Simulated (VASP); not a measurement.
# InAg3 (Pm-3m) in VASP: notebook

InAg3 is run at these levels: r2SCAN; tasks: single point.

All numbers are computed with VASP 6.6.1; they aren't measurements. Logs are shortened: lines on timing, memory, paths and dates and some standing lists are left out, and cuts for length are marked.

### Step 1. The cell of the first run

Symmetry: Pm-3m, No. 221, cubic system. The conventional cell has a = 3.959 Å, b = 3.959 Å, c = 3.959 Å, α = 90.00°, β = 90.00°, γ = 90.00°. In (site symmetry m-3m) has 12 Ag at 2.80 Å within 3.7 Å. Within 3.7 Å of Ag (site symmetry 4/mmm) lie 4 In at 2.80 Å and 8 Ag at 2.80 Å.

### Step 2. Single point, r2SCAN

The input, POSCAR:

```
InAg3
1.0
    3.9593504760      0.0000000000      0.0000000000
    0.0000000000      3.9593504760      0.0000000000
    0.0000000000      0.0000000000      3.9593504760
In Ag
1 3
Direct
    0.0000000000      0.0000000000      0.0000000000
    0.0000000000      0.5000000000      0.5000000000
    0.5000000000      0.0000000000      0.5000000000
    0.5000000000      0.5000000000      0.0000000000
```

The input, INCAR.step1:

```
ALGO = Normal
EDIFF = 1E-4
ENCUT = 520
GGA = PE
ISMEAR = 0
LASPH = T
LCHARG = F
LREAL = F
LWAVE = T
NBANDS = 31
NELM = 100
PREC = Accurate
SIGMA = 0.1
```

The input, INCAR.step2:

```
ALGO = Normal
EDIFF = 1E-6
ENCUT = 520
ISIF = 2
ISMEAR = 0
ISTART = 1
LASPH = T
LCHARG = T
LELF = T
LMIXTAU = T
LREAL = F
LVHAR = T
LWAVE = F
METAGGA = R2SCAN
NBANDS = 31
NELM = 100
PREC = Accurate
SIGMA = 0.1
```

The input, KPOINTS:

```
k-points
0
Gamma
  10 10 10
```

Potentials or basis: VASP PAW PBE potentials, release 64 (In_d, Ag).

On the command line:

```
> cat potpaw_PBE.64/In_d/POTCAR potpaw_PBE.64/Ag/POTCAR > POTCAR
> cp INCAR.step1 INCAR
> mpirun -np 1 vasp_std > vasp.out
> cp INCAR.step2 INCAR
> mpirun -np 1 vasp_std > vasp.out
```

OUTCAR:

```text
EDIFF = 1E-6
   ENCUT = 520
   ISIF = 2
   ISMEAR = 0
   ISTART = 1
   LASPH = T
   LREAL = F
   METAGGA = R2SCAN
   NELM = 100
   PREC = Accurate

 ion  position               nearest neighbor table
   1  0.000  0.000  0.000-   2 2.80   3 2.80   4 2.80   2 2.80   3 2.80   2 2.80   4 2.80   2 2.80
                             3 2.80   4 2.80   3 2.80   4 2.80
   2  0.000  0.500  0.500-   1 2.80   3 2.80   4 2.80   1 2.80   4 2.80   1 2.80   3 2.80   1 2.80
                             3 2.80   4 2.80   4 2.80   3 2.80
   3  0.500  0.000  0.500-   1 2.80   2 2.80   4 2.80   1 2.80   4 2.80   2 2.80   4 2.80   4 2.80
                             1 2.80   2 2.80   1 2.80   2 2.80
   4  0.500  0.500  0.000-   1 2.80   2 2.80   3 2.80   2 2.80   3 2.80   1 2.80   3 2.80   3 2.80
                             1 2.80   2 2.80   2 2.80   1 2.80

  LATTYP: Found a simple cubic cell.
 ALAT       =     3.9593504760

  Lattice vectors:

 A1 = (   3.9593504760,   0.0000000000,   0.0000000000)
 A2 = (   0.0000000000,   3.9593504760,   0.0000000000)
 A3 = (   0.0000000000,   0.0000000000,   3.9593504760)

Analysis of symmetry for initial positions (statically):
=====================================================================
 Subroutine PRICEL returns:
 Original cell was already a primitive cell.

 Routine SETGRP: Setting up the symmetry group for a
 simple cubic supercell.

 Subroutine GETGRP returns: Found 48 space group operations
 (whereof 48 operations were pure point group operations)
 out of a pool of 48 trial point group operations.

The static configuration has the point symmetry O_h .

Analysis of symmetry for dynamics (positions and initial velocities):
=====================================================================
 Subroutine PRICEL returns:
 Original cell was already a primitive cell.

 Routine SETGRP: Setting up the symmetry group for a
 simple cubic supercell.

 Subroutine GETGRP returns: Found 48 space group operations
 (whereof 48 operations were pure point group operations)
 out of a pool of 48 trial point group operations.

The dynamic configuration has the point symmetry O_h .

 Subroutine INISYM returns: Found 48 space group operations
 (whereof 48 operations are pure point group operations),
 and found     1 'primitive' translations

----------------------------------------------------------------------------------------

                                     Primitive cell

  volume of cell :      62.0686

  direct lattice vectors                    reciprocal lattice vectors
     3.959350476  0.000000000  0.000000000     0.252566679  0.000000000  0.000000000
     0.000000000  3.959350476  0.000000000     0.000000000  0.252566679  0.000000000
     0.000000000  0.000000000  3.959350476     0.000000000  0.000000000  0.252566679

  length of vectors
     3.959350476  3.959350476  3.959350476     0.252566679  0.252566679  0.252566679

  position of ions in fractional coordinates (direct lattice)
     0.000000000  0.000000000  0.000000000
     0.000000000  0.500000000  0.500000000
     0.500000000  0.000000000  0.500000000
     0.500000000  0.500000000  0.000000000

  ion indices of the primitive-cell ions
   primitive index   ion index
                 1           1
                 2           2
                 3           3
                 4           4

----------------------------------------------------------------------------------------

 KPOINTS: k-points

Automatic generation of k-mesh.
 Grid dimensions read from file:
 generate k-points for:   10   10   10

 Generating k-lattice:

  Cartesian coordinates                     Fractional coordinates (reciprocal lattice)
     0.025256668  0.000000000  0.000000000     0.100000000  0.000000000  0.000000000
     0.000000000  0.025256668  0.000000000     0.000000000  0.100000000  0.000000000
     0.000000000  0.000000000  0.025256668     0.000000000  0.000000000  0.100000000

  Length of vectors
     0.025256668  0.025256668  0.025256668

  Shift w.r.t. Gamma in fractional coordinates (k-lattice)
     0.000000000  0.000000000  0.000000000

 Subroutine IBZKPT returns following result:
 ===========================================

 Found     56 irreducible k-points:

 Following reciprocal coordinates:
            Coordinates               Weight
  0.000000  0.000000  0.000000      1.000000
  0.100000  0.000000  0.000000      6.000000
  0.200000  0.000000  0.000000      6.000000
  0.300000  0.000000  0.000000      6.000000
  0.400000  0.000000  0.000000      6.000000
  0.500000  0.000000  0.000000      3.000000
[... 16 lines left out ...]
  0.200000  0.100000  0.100000     24.000000
  0.300000  0.100000  0.100000     24.000000
 [... further k-points ...]
   k-points           NKPTS =     56   k-points in BZ     NKDIM =     56   number of bands    NBANDS=     31
   number of dos      NEDOS =    301   number of ions     NIONS =      4
   total plane-waves  NPLWV =  27000
   dimension x,y,z NGX =    30 NGY =   30 NGZ =   30
   dimension x,y,z NGXF=    60 NGYF=   60 NGZF=   60
   ions per type =               1   3
   NGX,Y,Z   is equivalent  to a cutoff of  12.60, 12.60, 12.60 a.u.
   NGXF,Y,Z  is equivalent  to a cutoff of  25.19, 25.19, 25.19 a.u.
 SYSTEM =  unknown system
   PREC   = accura    normal or accurate (medium, high low for compatibility)
   ISTART =      1    job   : 0-new  1-cont  2-samecut
   ICHARG =      0    charge: 1-file 2-atom 10-const
   ISPIN  =      1    spin polarized calculation?
   LNONCOLLINEAR =      F non collinear calculations
   LSORBIT =      F    spin-orbit coupling
   LASPH  =      T    aspherical Exc in radial PAW
   ENCUT  =  520.0 eV  38.22 Ry    6.18 a.u.   7.36  7.36  7.36*2*pi/ulx,y,z
   NELM   =    100;   NELMIN=  2; NELMDL=  0     # of ELM steps
   EDIFF  = 0.1E-05   stopping-criterion for ELM
   LREAL  =      F    real-space projection
[... 7 lines left out ...]
   TEBEG  =    0.0;   TEEND  =   0.0 temperature during run
   PSTRESS=    0.0 pullay stress
   NELECT =      46.0000    total number of electrons
   NUPDOWN=      -1.0000    fix difference up-down
   EMIN   =  10.00;   EMAX   =-10.00  energy-range for DOS
   EFERMI =   0.00;   METHOD = LEGACY
   ISMEAR =     0;   SIGMA  =   0.10  broadening in eV -4-tet -1-fermi 0-gaus
   EFERMI_NEDOS =   21; number of points for ismear=-14 and -15
   IALGO  =     38    algorithm
   IMIX   =      4    mixing-type and parameters
     AMIX     =   0.40;   BMIX     =  1.00
     AMIX_MAG =   1.60;   BMIX_MAG =  1.00
  volume/ion in A,a.u.               =      15.52       104.71
  Fermi-wavevector in a.u.,A,eV,Ry     =   1.481506  2.799641 29.862895  2.194861
  Thomas-Fermi vector in A             =   2.595408
   LORBIT       =      0    0 simple, 1 ext, 2 COOP (PROOUT), +10 PAW based schemes
   METAGGA = R2SCAN    functional components
   LHFCALC =     F    Hartree Fock is set to
   AEXX    =    0.0000 exact exchange contribution
   IVDW    =     0    specifies the selected vdW correction
   LEPSILON=     F    determine dielectric tensor
   LRPA    =     F    only Hartree local field effects (RPA)
 non-spin polarized calculation
 Gauss-broadening in eV      SIGMA  =   0.10
  energy-cutoff  :      520.00
  volume of cell :       62.07
 maximum number of plane-waves:      1743
 NGX is ok and might be reduce to    30
   NGX = 15   NGY = 15   NGZ = 15

 number of electron      46.0000032 magnetization

 Free energy of the ion-electron system (eV)
  ---------------------------------------------------
  ext. energy  EPLUGINS =         0.00000000
  ---------------------------------------------------
  free energy    TOTEN  =       -86.06927367 eV

  energy without entropy =      -86.06551084  energy(sigma->0) =      -86.06739226

 E-fermi :  11.4797     XC(G=0): -13.8738

 val. band max:       11.4406762147   @ k =   0.3000   0.2000   0.2000
 cond. band min:      11.5011456197   @ k =   0.2000   0.1000   0.1000
 fundamental gap:      0.0604694050
 Fermi energy:        11.4796822817

 k-point     1 :       0.0000    0.0000    0.0000
  band No.  band energies     occupation
      1      -4.3302      2.00000
      2      -4.3302      2.00000
      3      -4.2695      2.00000
      4      -4.2695      2.00000
      5      -4.2695      2.00000
      6       0.4764      2.00000
[... 23 lines left out ...]
     30      20.7054      0.00000
     31      21.8882      0.00000

 k-point     2 :       0.1000    0.0000    0.0000
  band No.  band energies     occupation
      1      -4.3251      2.00000
      2      -4.3160      2.00000
      3      -4.2679      2.00000
      4      -4.2646      2.00000
      5      -4.2646      2.00000
      6       0.5882      2.00000
[... 23 lines left out ...]
     30      20.5715      0.00000
     31      21.4731      0.00000

 k-point     3 :       0.2000    0.0000    0.0000
  band No.  band energies     occupation
      1      -4.3116      2.00000
      2      -4.2789      2.00000
      3      -4.2638      2.00000
      4      -4.2519      2.00000
      5      -4.2519      2.00000
      6       0.9183      2.00000
[... 23 lines left out ...]
     30      20.1491      0.00000
     31      20.5754      0.00000

 k-point     4 :       0.3000    0.0000    0.0000
  band No.  band energies     occupation
      1      -4.2951      2.00000
      2      -4.2588      2.00000
      3      -4.2359      2.00000
      4      -4.2359      2.00000
      5      -4.2327      2.00000
      6       1.4462      2.00000
[... 23 lines left out ...]
     30      19.6456      0.00000
     31      21.9718      0.00000

 k-point     5 :       0.4000    0.0000    0.0000
  band No.  band energies     occupation
      1      -4.2818      2.00000
      2      -4.2547      2.00000
      3      -4.2229      2.00000
      4      -4.2229      2.00000
      5      -4.1951      2.00000
      6       2.1122      2.00000
[... 23 lines left out ...]
     30      18.9002      0.00000
     31      24.2116      0.00000
[... 542 lines left out ...]
     30      20.1795      0.00000
     31      20.7601      0.00000

 k-point    22 :       0.1000    0.1000    0.1000
  band No.  band energies     occupation
      1      -4.3035      2.00000
      2      -4.3035      2.00000
      3      -4.2593      2.00000
      4      -4.2593      2.00000
      5      -4.2577      2.00000
      6       0.8080      2.00000
[... 23 lines left out ...]
     30      20.0322      0.00000
     31      21.7089      0.00000

 k-point    23 :       0.2000    0.1000    0.1000
  band No.  band energies     occupation
      1      -4.2943      2.00000
      2      -4.2720      2.00000
      3      -4.2531      2.00000
      4      -4.2476      2.00000
      5      -4.2469      2.00000
      6       1.1292      2.00000
[... 23 lines left out ...]
     30      20.4537      0.00000
     31      21.7243      0.00000

 k-point    24 :       0.3000    0.1000    0.1000
  band No.  band energies     occupation
      1      -4.2803      2.00000
      2      -4.2547      2.00000
      3      -4.2395      2.00000
      4      -4.2358      2.00000
      5      -4.2173      2.00000
      6       1.6377      2.00000
[... 23 lines left out ...]
     30      21.2098      0.00000
     31      21.3405      0.00000

 [... further k-points ...]

------------------------ aborting loop because EDIFF is reached ----------------------------------------

  FORCE on cell =-STRESS in cart. coord.  units (eV):
  Direction    XX          YY          ZZ          XY          YZ          ZX
  --------------------------------------------------------------------------------------
  -------------------------------------------------------------------------------------
  Total        9.8641263      9.8641263      9.8641263      0.0000000     -0.0000000      0.0000000
  in kB      254.6228458    254.6228458    254.6228458      0.0000000     -0.0000000      0.0000000
  external PRESSURE =     254.6228458 kB  Pullay stress =       0.0000000 kB

 VOLUME and BASIS-vectors are now :
 -----------------------------------------------------------------------------
  energy-cutoff  :      520.00
  volume of cell :       62.07
      direct lattice vectors                 reciprocal lattice vectors
     3.959350476  0.000000000  0.000000000     0.252566679  0.000000000  0.000000000
     0.000000000  3.959350476  0.000000000     0.000000000  0.252566679  0.000000000
     0.000000000  0.000000000  3.959350476     0.000000000  0.000000000  0.252566679

 POSITION                                       TOTAL-FORCE (eV/Angst)
 -----------------------------------------------------------------------------------
      0.00000      0.00000      0.00000         0.000000      0.000000      0.000000
      0.00000      1.97968      1.97968         0.000000      0.000000      0.000000
      1.97968      0.00000      1.97968         0.000000      0.000000      0.000000
      1.97968      1.97968      0.00000         0.000000      0.000000      0.000000
 -----------------------------------------------------------------------------------
    total drift:                                0.000000      0.000000     -0.000000

  FREE ENERGIE OF THE ION-ELECTRON SYSTEM (eV)
  ---------------------------------------------------
  free  energy   TOTEN  =       -86.0692736745 eV

  energy  without entropy=      -86.0655108391  energy(sigma->0) =      -86.06739226
```

Wall time 2.4 min (1 thread of Intel Xeon 6975P-C (Granite Rapids), shared host); peak memory 0.23 GiB.

Results:

* Free energy: -86.0693 eV
* Pressure: 25.5 GPa
* Band gap on the k mesh: zero (bands 23 and 24 overlap by 5.81 eV)

Levels at points of the mesh, in eV from the Fermi level:
```tsv
k point	band 19	band 20	band 21	band 22	band 23	band 24	band 25	band 26	band 27	band 28
(0.00, 0.00, 0.00)	-3.70	-3.70	-3.70	-0.56	-0.56	-0.56	4.42	5.81	5.81	9.23
(0.50, 0.00, 0.00)	-5.08	-5.03	-4.49	-3.70	3.77	3.77	4.58	4.87	4.87	6.39
(0.50, 0.50, 0.00)	-5.06	-4.91	-3.43	-2.92	-1.85	-1.85	6.63	6.65	7.97	7.97
(0.50, 0.50, 0.50)	-3.99	-3.99	-3.05	-3.05	-3.05	-1.26	0.30	2.64	2.64	2.64
```

Caveat: the cell stands under pressure; the PAW data sets were made with another functional, which shifts forces and pressure a little; spin-orbit coupling is left out, which moves the levels of the heavy elements.

### Step 3. Single point, r2SCAN

This run uses another cell than the first one, of 16.63 Å³/atom.

The input, POSCAR:

```
InAg3
1.0
    4.0514525679      0.0000000000      0.0000000000
    0.0000000000      4.0514525679      0.0000000000
    0.0000000000      0.0000000000      4.0514525679
In Ag
1 3
Direct
    0.0000000000      0.0000000000      0.0000000000
    0.0000000000      0.5000000000      0.5000000000
    0.5000000000      0.0000000000      0.5000000000
    0.5000000000      0.5000000000      0.0000000000
```

The input, INCAR.step1:

```
PREC = Accurate
ENCUT = 520
ISMEAR = 0
SIGMA = 0.1
LREAL = False
LASPH = True
NELM = 100
NBANDS = 31
GGA = PE
ALGO = Normal
EDIFF = 1E-4
LWAVE = True
LCHARG = False
```

The input, INCAR.step2:

```
PREC = Accurate
ENCUT = 520
EDIFF = 1E-6
ISMEAR = 0
SIGMA = 0.1
LREAL = False
LASPH = True
NELM = 100
ALGO = Normal
ISIF = 2
LWAVE = False
LCHARG = True
METAGGA = R2SCAN
LMIXTAU = True
LELF = True
LVHAR = True
NBANDS = 31
ISTART = 1
```

The input, KPOINTS:

```
regular mesh
0
Gamma
  10 10 10
```

Potentials or basis: VASP PAW PBE potentials, release 64 (In_d, Ag).

On the command line:

```
> cat potpaw_PBE.64/In_d/POTCAR potpaw_PBE.64/Ag/POTCAR > POTCAR
> cp INCAR.step1 INCAR
> mpirun -np 1 vasp_std > vasp.out
> cp INCAR.step2 INCAR
> mpirun -np 1 vasp_std > vasp.out
```

OUTCAR:

```text
PREC = Accurate
   ENCUT = 520
   EDIFF = 1E-6
   ISMEAR = 0
   LREAL = False
   LASPH = True
   NELM = 100
   ISIF = 2
   METAGGA = R2SCAN
   ISTART = 1

 ion  position               nearest neighbor table
   1  0.000  0.000  0.000-   2 2.86   3 2.86   4 2.86   2 2.86   3 2.86   2 2.86   4 2.86   2 2.86
                             3 2.86   4 2.86   3 2.86   4 2.86
   2  0.000  0.500  0.500-   1 2.86   3 2.86   4 2.86   1 2.86   4 2.86   1 2.86   3 2.86   1 2.86
                             3 2.86   4 2.86   4 2.86   3 2.86
[... 1021 lines left out ...]
  --------------------------------------------------------------------------------------
  -------------------------------------------------------------------------------------
  Total        5.0963386      5.0963386      5.0963386      0.0000000     -0.0000000      0.0000000
  in kB      122.7825301    122.7825301    122.7825301      0.0000000     -0.0000000      0.0000000
  external PRESSURE =     122.7825301 kB  Pullay stress =       0.0000000 kB

 VOLUME and BASIS-vectors are now :
 -----------------------------------------------------------------------------
  energy-cutoff  :      520.00
  volume of cell :       66.50
      direct lattice vectors                 reciprocal lattice vectors
     4.051452568  0.000000000  0.000000000     0.246825054  0.000000000  0.000000000
     0.000000000  4.051452568  0.000000000     0.000000000  0.246825054  0.000000000
     0.000000000  0.000000000  4.051452568     0.000000000  0.000000000  0.246825054

 POSITION                                       TOTAL-FORCE (eV/Angst)
 -----------------------------------------------------------------------------------
      0.00000      0.00000      0.00000         0.000000      0.000000      0.000000
      0.00000      2.02573      2.02573         0.000000      0.000000      0.000000
      2.02573      0.00000      2.02573         0.000000      0.000000      0.000000
      2.02573      2.02573      0.00000         0.000000      0.000000      0.000000
 -----------------------------------------------------------------------------------
    total drift:                                0.000000      0.000000     -0.000000

  FREE ENERGIE OF THE ION-ELECTRON SYSTEM (eV)
  ---------------------------------------------------
  free  energy   TOTEN  =       -86.5813559487 eV

  energy  without entropy=      -86.5778367079  energy(sigma->0) =      -86.57959633
```

Wall time 2.2 min (1 thread of Intel Xeon 6975P-C (Granite Rapids), shared host); peak memory 0.23 GiB.

Results:

```
Free energy            : -86.5814 eV
Pressure               : 12.3 GPa
Band gap on the k mesh : zero (bands 23 and 24 overlap by 5.56 eV)
```

Caveat: the cell stands under pressure; the PAW data sets were made with another functional, which shifts forces and pressure a little; spin-orbit coupling is left out, which moves the levels of the heavy elements.

The gap in the log of VASP goes by the Fermi energy; the results here count the filled bands.